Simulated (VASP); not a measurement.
# SbPd3 (C2) in VASP: a series of runs

One crystal, SbPd3, is run at these levels: PBEsol; tasks: single point.

Program: VASP 6.6.1. These are calculated values, not measurements. Logs are shortened: lines on timing, memory, paths and dates and some standing lists are left out, and cuts for length are marked.

### 1 The cell of the first run

The structure is monoclinic, space group C2 (No. 5). Conventional cell: a = 5.592 Å, b = 5.091 Å, c = 4.140 Å, α = 90.00°, β = 92.09°, γ = 90.00°. Sb (site symmetry 2) has 4 Pd at 2.40 to 2.71 Å as nearest neighbours. Pd (site symmetry 1) is surrounded by 8 Pd at 2.55 to 2.87 Å and 4 Sb at 2.71 to 2.89 Å. Pd (site symmetry 2) is surrounded by 2 Sb at 2.40 to 2.69 Å and 2 Pd at 2.73 Å.

The cell comes from a database or a generator and needn't be the stable form of this composition.

### 2 Single point, PBEsol (strained and moved within a subgroup)

The input, INCAR:

```
SYSTEM = SbPd3
  ALGO = Normal
  EDIFF = 1E-6
  ENCUT = 520
  GGA = PS
  ISIF = 2
  ISMEAR = 0
  LASPH = .TRUE.
  LCHARG = .TRUE.
  LELF = .TRUE.
  LREAL = .FALSE.
  LVHAR = .TRUE.
  LWAVE = .FALSE.
  NBANDS = 26
  NELM = 100
  PREC = Accurate
  SIGMA = 0.1
```

The input, KPOINTS:

```
k-points
0
G
  10 10 10
  0 0 0
```

The input, POSCAR:

```
SbPd3
1.0
    3.7765460319      0.1768444022      0.0522641243
    0.1768444022      3.7765460319      0.0522641243
    0.0522641243      0.0522641243      4.1389321020
Sb Pd
1 3
Direct
    0.0165877780     -0.0165877780      0.0000000000
   -0.0000405437      0.5043727489      0.4987356596
    0.4956272511      0.0000405437      0.5012643404
    0.4878255145      0.5121744855      0.0000000000
```

Potentials or basis: VASP PAW PBE potentials, release 64 (Sb, Pd).

Launch:

```bash
cat potpaw_PBE.64/Sb/POTCAR potpaw_PBE.64/Pd/POTCAR > POTCAR
mpirun -np 1 vasp_std > vasp.out
```

OUTCAR:

```text
SYSTEM = SbPd3
   EDIFF = 1E-6
   ENCUT = 520
   GGA = PS
   ISIF = 2
   ISMEAR = 0
   LASPH = .TRUE.
   LREAL = .FALSE.
   NELM = 100
   PREC = Accurate

 ion  position               nearest neighbor table
   1  0.017  0.983  0.000-   4 2.40   4 2.69   2 2.71   3 2.71   2 2.80   3 2.80   4 2.80   4 2.80
                             3 2.82   2 2.82   3 2.89   2 2.89
   2  1.000  0.504  0.499-   3 2.55   3 2.55   1 2.71   4 2.73   3 2.77   1 2.80   4 2.80   4 2.82
                             3 2.82   1 2.82   4 2.87   1 2.89
   3  0.496  0.000  0.501-   2 2.55   2 2.55   1 2.71   4 2.73   2 2.77   1 2.80   4 2.80   4 2.82
                             2 2.82   1 2.82   4 2.87   1 2.89
   4  0.488  0.512  0.000-   1 2.40   1 2.69   2 2.73   3 2.73   2 2.80   3 2.80   1 2.80   1 2.80
                             3 2.82   2 2.82   2 2.87   3 2.87

  LATTYP: Found a base centered monoclinic cell.
 ALAT       =     5.5919154146
 B/A-ratio  =     0.9103762285
 C/A-ratio  =     0.7402815859
 COS(beta)  =    -0.0365416980

  Lattice vectors:

 A1 = (  -3.7765460319,  -0.1768444022,  -0.0522641243)
 A2 = (  -0.1768444022,  -3.7765460319,  -0.0522641243)
 A3 = (   0.0522641243,   0.0522641243,   4.1389321020)

Analysis of symmetry for initial positions (statically):
=====================================================================
 Subroutine PRICEL returns:
 Original cell was already a primitive cell.

 Routine SETGRP: Setting up the symmetry group for a
 base centered monoclinic supercell.

 Subroutine GETGRP returns: Found  2 space group operations
 (whereof  2 operations were pure point group operations)
 out of a pool of  4 trial point group operations.

The static configuration has the point symmetry C_2 .

Analysis of symmetry for dynamics (positions and initial velocities):
=====================================================================
 Subroutine PRICEL returns:
 Original cell was already a primitive cell.

 Routine SETGRP: Setting up the symmetry group for a
 base centered monoclinic supercell.

 Subroutine GETGRP returns: Found  2 space group operations
 (whereof  2 operations were pure point group operations)
 out of a pool of  4 trial point group operations.

The dynamic configuration has the point symmetry C_2 .

 Subroutine INISYM returns: Found  2 space group operations
 (whereof  2 operations are pure point group operations),
 and found     1 'primitive' translations

----------------------------------------------------------------------------------------

                                     Primitive cell

  volume of cell :      58.8816

  direct lattice vectors                    reciprocal lattice vectors
     3.776546032  0.176844402  0.052264124     0.265416362 -0.012384440 -0.003195146
     0.176844402  3.776546032  0.052264124    -0.012384440  0.265416362 -0.003195146
     0.052264124  0.052264124  4.138932102    -0.003195146 -0.003195146  0.241688909

  length of vectors
     3.781045545  3.781045545  4.139592012     0.265724347  0.265724347  0.241731145

  position of ions in fractional coordinates (direct lattice)
     0.016587778  0.983412222  0.000000000
     0.999959456  0.504372749  0.498735660
     0.495627251  0.000040544  0.501264340
     0.487825515  0.512174485  0.000000000

  ion indices of the primitive-cell ions
   primitive index   ion index
                 1           1
                 2           2
                 3           3
                 4           4

----------------------------------------------------------------------------------------

 KPOINTS: k-points

Automatic generation of k-mesh.
 Grid dimensions read from file:
 generate k-points for:   10   10   10

 Generating k-lattice:

  Cartesian coordinates                     Fractional coordinates (reciprocal lattice)
     0.026541636 -0.001238444 -0.000319515     0.100000000 -0.000000000 -0.000000000
    -0.001238444  0.026541636 -0.000319515    -0.000000000  0.100000000 -0.000000000
    -0.000319515 -0.000319515  0.024168891     0.000000000  0.000000000  0.100000000

  Length of vectors
     0.026572435  0.026572435  0.024173115

  Shift w.r.t. Gamma in fractional coordinates (k-lattice)
     0.000000000  0.000000000  0.000000000

 Subroutine IBZKPT returns following result:
 ===========================================

 Found    282 irreducible k-points:

 Following reciprocal coordinates:
            Coordinates               Weight
  0.000000  0.000000  0.000000      1.000000
  0.100000 -0.000000 -0.000000      4.000000
  0.200000 -0.000000 -0.000000      4.000000
  0.300000  0.000000  0.000000      4.000000
  0.400000 -0.000000 -0.000000      4.000000
  0.500000  0.000000  0.000000      2.000000
[... 16 lines left out ...]
  0.300000  0.300000 -0.000000      2.000000
  0.400000  0.300000 -0.000000      4.000000
 [... further k-points ...]
   k-points           NKPTS =    282   k-points in BZ     NKDIM =    282   number of bands    NBANDS=     26
   number of dos      NEDOS =    301   number of ions     NIONS =      4
   total plane-waves  NPLWV =  25088
   dimension x,y,z NGX =    28 NGY =   28 NGZ =   32
   dimension x,y,z NGXF=    56 NGYF=   56 NGZF=   64
   ions per type =               1   3
   NGX,Y,Z   is equivalent  to a cutoff of  12.31, 12.31, 12.85 a.u.
   NGXF,Y,Z  is equivalent  to a cutoff of  24.62, 24.62, 25.70 a.u.
 SYSTEM =  SbPd3
   PREC   = accura    normal or accurate (medium, high low for compatibility)
   ISTART =      0    job   : 0-new  1-cont  2-samecut
   ICHARG =      2    charge: 1-file 2-atom 10-const
   ISPIN  =      1    spin polarized calculation?
   LNONCOLLINEAR =      F non collinear calculations
   LSORBIT =      F    spin-orbit coupling
   LASPH  =      T    aspherical Exc in radial PAW
   ENCUT  =  520.0 eV  38.22 Ry    6.18 a.u.   7.03  7.03  7.70*2*pi/ulx,y,z
   NELM   =    100;   NELMIN=  2; NELMDL= -5     # of ELM steps
   EDIFF  = 0.1E-05   stopping-criterion for ELM
   LREAL  =      F    real-space projection
   EDIFFG = 0.1E-04   stopping-criterion for IOM
   NSW    =      0    number of steps for IOM
   IBRION =     -1    ionic relax: 0-MD 1-quasi-New 2-CG
   NFREE  =      0    steps in history (QN), initial steepest desc. (CG)
   ISIF   =      2    stress and relaxation
   ISYM   =      2    0-nonsym 1-usesym 2-fastsym
   POTIM  = 0.5000    time-step for ionic-motion
   TEBEG  =    0.0;   TEEND  =   0.0 temperature during run
   PSTRESS=    0.0 pullay stress
   NELECT =      35.0000    total number of electrons
   NUPDOWN=      -1.0000    fix difference up-down
   EMIN   =  10.00;   EMAX   =-10.00  energy-range for DOS
   EFERMI =   0.00;   METHOD = LEGACY
   ISMEAR =     0;   SIGMA  =   0.10  broadening in eV -4-tet -1-fermi 0-gaus
   EFERMI_NEDOS =   21; number of points for ismear=-14 and -15
   IALGO  =     38    algorithm
   IMIX   =      4    mixing-type and parameters
     AMIX     =   0.40;   BMIX     =  1.00
     AMIX_MAG =   1.60;   BMIX_MAG =  1.00
  volume/ion in A,a.u.               =      14.72        99.34
  Fermi-wavevector in a.u.,A,eV,Ry     =   1.376484  2.601177 25.779052  1.894707
  Thomas-Fermi vector in A             =   2.501724
   LORBIT       =      0    0 simple, 1 ext, 2 COOP (PROOUT), +10 PAW based schemes
   GGA     = PS    functional components
   LHFCALC =     F    Hartree Fock is set to
   AEXX    =    0.0000 exact exchange contribution
   IVDW    =     0    specifies the selected vdW correction
   LEPSILON=     F    determine dielectric tensor
   LRPA    =     F    only Hartree local field effects (RPA)
 non-spin polarized calculation
 Gauss-broadening in eV      SIGMA  =   0.10
  energy-cutoff  :      520.00
  volume of cell :       58.88
 maximum number of plane-waves:      1610
   NGX = 15   NGY = 15   NGZ = 15

 number of electron      35.0000001 magnetization

 Free energy of the ion-electron system (eV)
  ---------------------------------------------------
  ext. energy  EPLUGINS =         0.00000000
  ---------------------------------------------------
  free energy    TOTEN  =       -23.24620162 eV

  energy without entropy =      -23.23159498  energy(sigma->0) =      -23.23889830

 E-fermi :  12.5854     XC(G=0): -13.3264

 val. band max:       12.5830373610   @ k =   0.0000   0.0000   0.4000
 cond. band min:      12.5865390259   @ k =  -0.4000   0.5000   0.3000
 fundamental gap:      0.0035016649
 Fermi energy:        12.5853701042

 k-point     1 :       0.0000    0.0000    0.0000
  band No.  band energies     occupation
      1      -0.4813      2.00000
      2       6.0466      2.00000
      3       6.7765      2.00000
      4       6.8524      2.00000
      5       6.9775      2.00000
      6       7.0795      2.00000
[... 18 lines left out ...]
     25      21.0557      0.00000
     26      22.5847      0.00000

 k-point     2 :       0.1000   -0.0000   -0.0000
  band No.  band energies     occupation
      1      -0.3773      2.00000
      2       6.1303      2.00000
      3       6.7259      2.00000
      4       6.8758      2.00000
      5       6.9793      2.00000
      6       7.1150      2.00000
[... 18 lines left out ...]
     25      21.1759      0.00000
     26      22.4182      0.00000

 k-point     3 :       0.2000   -0.0000   -0.0000
  band No.  band energies     occupation
      1      -0.0761      2.00000
      2       6.2203      2.00000
      3       6.4765      2.00000
      4       6.8872      2.00000
      5       7.0184      2.00000
      6       7.2064      2.00000
[... 18 lines left out ...]
     25      21.8652      0.00000
     26      22.3078      0.00000

 k-point     4 :       0.3000    0.0000    0.0000
  band No.  band energies     occupation
      1       0.3793      2.00000
      2       5.5423      2.00000
      3       6.7148      2.00000
      4       6.7805      2.00000
      5       6.9720      2.00000
      6       7.3574      2.00000
[... 18 lines left out ...]
     25      22.3502      0.00000
     26      23.0191      0.00000
[... 496 lines left out ...]
      1       0.3847      2.00000
      2       6.2206      2.00000
      3       6.3230      2.00000
      4       6.6257      2.00000
      5       6.8558      2.00000
      6       7.4532      2.00000
[... 18 lines left out ...]
     25      21.3104      0.00000
     26      21.8638      0.00000

 k-point    23 :       0.3000    0.3000   -0.0000
  band No.  band energies     occupation
      1       0.8640      2.00000
      2       5.7836      2.00000
      3       6.4561      2.00000
      4       6.4990      2.00000
      5       7.1461      2.00000
      6       7.6320      2.00000
[... 18 lines left out ...]
     25      21.1459      0.00000
     26      22.9137      0.00000

 k-point    24 :       0.4000    0.3000   -0.0000
  band No.  band energies     occupation
      1       1.2072      2.00000
      2       5.4892      2.00000
      3       6.3504      2.00000
      4       6.3754      2.00000
      5       7.3673      2.00000
      6       7.7167      2.00000
[... 18 lines left out ...]
     25      21.5945      0.00000
     26      23.2127      0.00000

 [... further k-points ...]
[... 5 lines left out ...]
  --------------------------------------------------------------------------------------
  -------------------------------------------------------------------------------------
  Total       10.0814158     10.0814158      3.4907251     -5.9693751     -0.5581936     -0.5581936
  in kB      274.3169345    274.3169345     94.9831880   -162.4276510    -15.1885382    -15.1885382
  external PRESSURE =     214.5390190 kB  Pullay stress =       0.0000000 kB

 VOLUME and BASIS-vectors are now :
 -----------------------------------------------------------------------------
  energy-cutoff  :      520.00
  volume of cell :       58.88
      direct lattice vectors                 reciprocal lattice vectors
     3.776546032  0.176844402  0.052264124     0.265416362 -0.012384440 -0.003195146
     0.176844402  3.776546032  0.052264124    -0.012384440  0.265416362 -0.003195146
     0.052264124  0.052264124  4.138932102    -0.003195146 -0.003195146  0.241688909

 POSITION                                       TOTAL-FORCE (eV/Angst)
 -----------------------------------------------------------------------------------
      0.23656      3.71683      0.05226        -1.494784      1.494784     -0.000000
      3.89165      2.10769      2.14286        -0.356575     -0.364246      0.130357
      1.89796      0.11400      2.10060         0.364246      0.356575     -0.130357
      1.93287      2.02052      0.05226         1.487113     -1.487113      0.000000
 -----------------------------------------------------------------------------------
    total drift:                               -0.000559      0.000559     -0.000000

  FREE ENERGIE OF THE ION-ELECTRON SYSTEM (eV)
  ---------------------------------------------------
  free  energy   TOTEN  =       -23.2462016239 eV

  energy  without entropy=      -23.2315949808  energy(sigma->0) =      -23.23889830
```

Run time: 3.5 min. Hardware: 1 thread of AMD EPYC 7R43 (Zen 3), shared host; peak memory 0.42 GiB.

Results:

| Item | Value |
| --- | --- |
| Free energy | -23.2462 eV |
| Pressure | 21.5 GPa |
| Largest force | 2.114 eV/Å |
| Band gap on the k mesh | none (metal or under the smearing width) |

Forces on the atoms (eV/Å):
```
Sb  -1.495  1.495  0.000
Pd  -0.357 -0.364  0.130
Pd   0.364  0.357 -0.130
Pd   1.487 -1.487  0.000
```

Levels at points of the mesh, in eV from the Fermi level:
```
           k point  band 13  band 14  band 15  band 16  band 17  band 18  band 19  band 20  band 21  band 22
(0.00, 0.00, 0.00)    -1.75    -1.50    -1.25    -0.99    -0.76    -0.74     0.05     2.38     6.32     7.30
(0.50, 0.00, 0.00)    -2.76    -2.46    -2.39    -1.79    -0.78     1.97     2.30     3.12     4.58     5.52
(0.50, 0.50, 0.00)    -2.25    -2.22    -2.05    -1.71    -1.64     0.04     0.91     4.00     4.23     6.71
(0.00, 0.00, 0.50)    -2.73    -2.43    -1.91    -1.05    -0.01     1.79     2.28     3.12     5.61     5.87
(0.50, 0.00, 0.50)    -2.73    -2.62    -2.28    -2.27    -2.04    -0.02     0.25     4.18     5.21     7.94
(0.50, 0.50, 0.50)    -2.67    -2.12    -2.03    -1.08    -1.04    -0.61    -0.53     0.02     3.72     4.25
```

Caveat: so large a pressure means that the cell lies far from this level's equilibrium, or that cutoff or potentials fall short; the potentials were made for another functional, which shifts forces and pressure.

(Continued in part 2 of 2.)
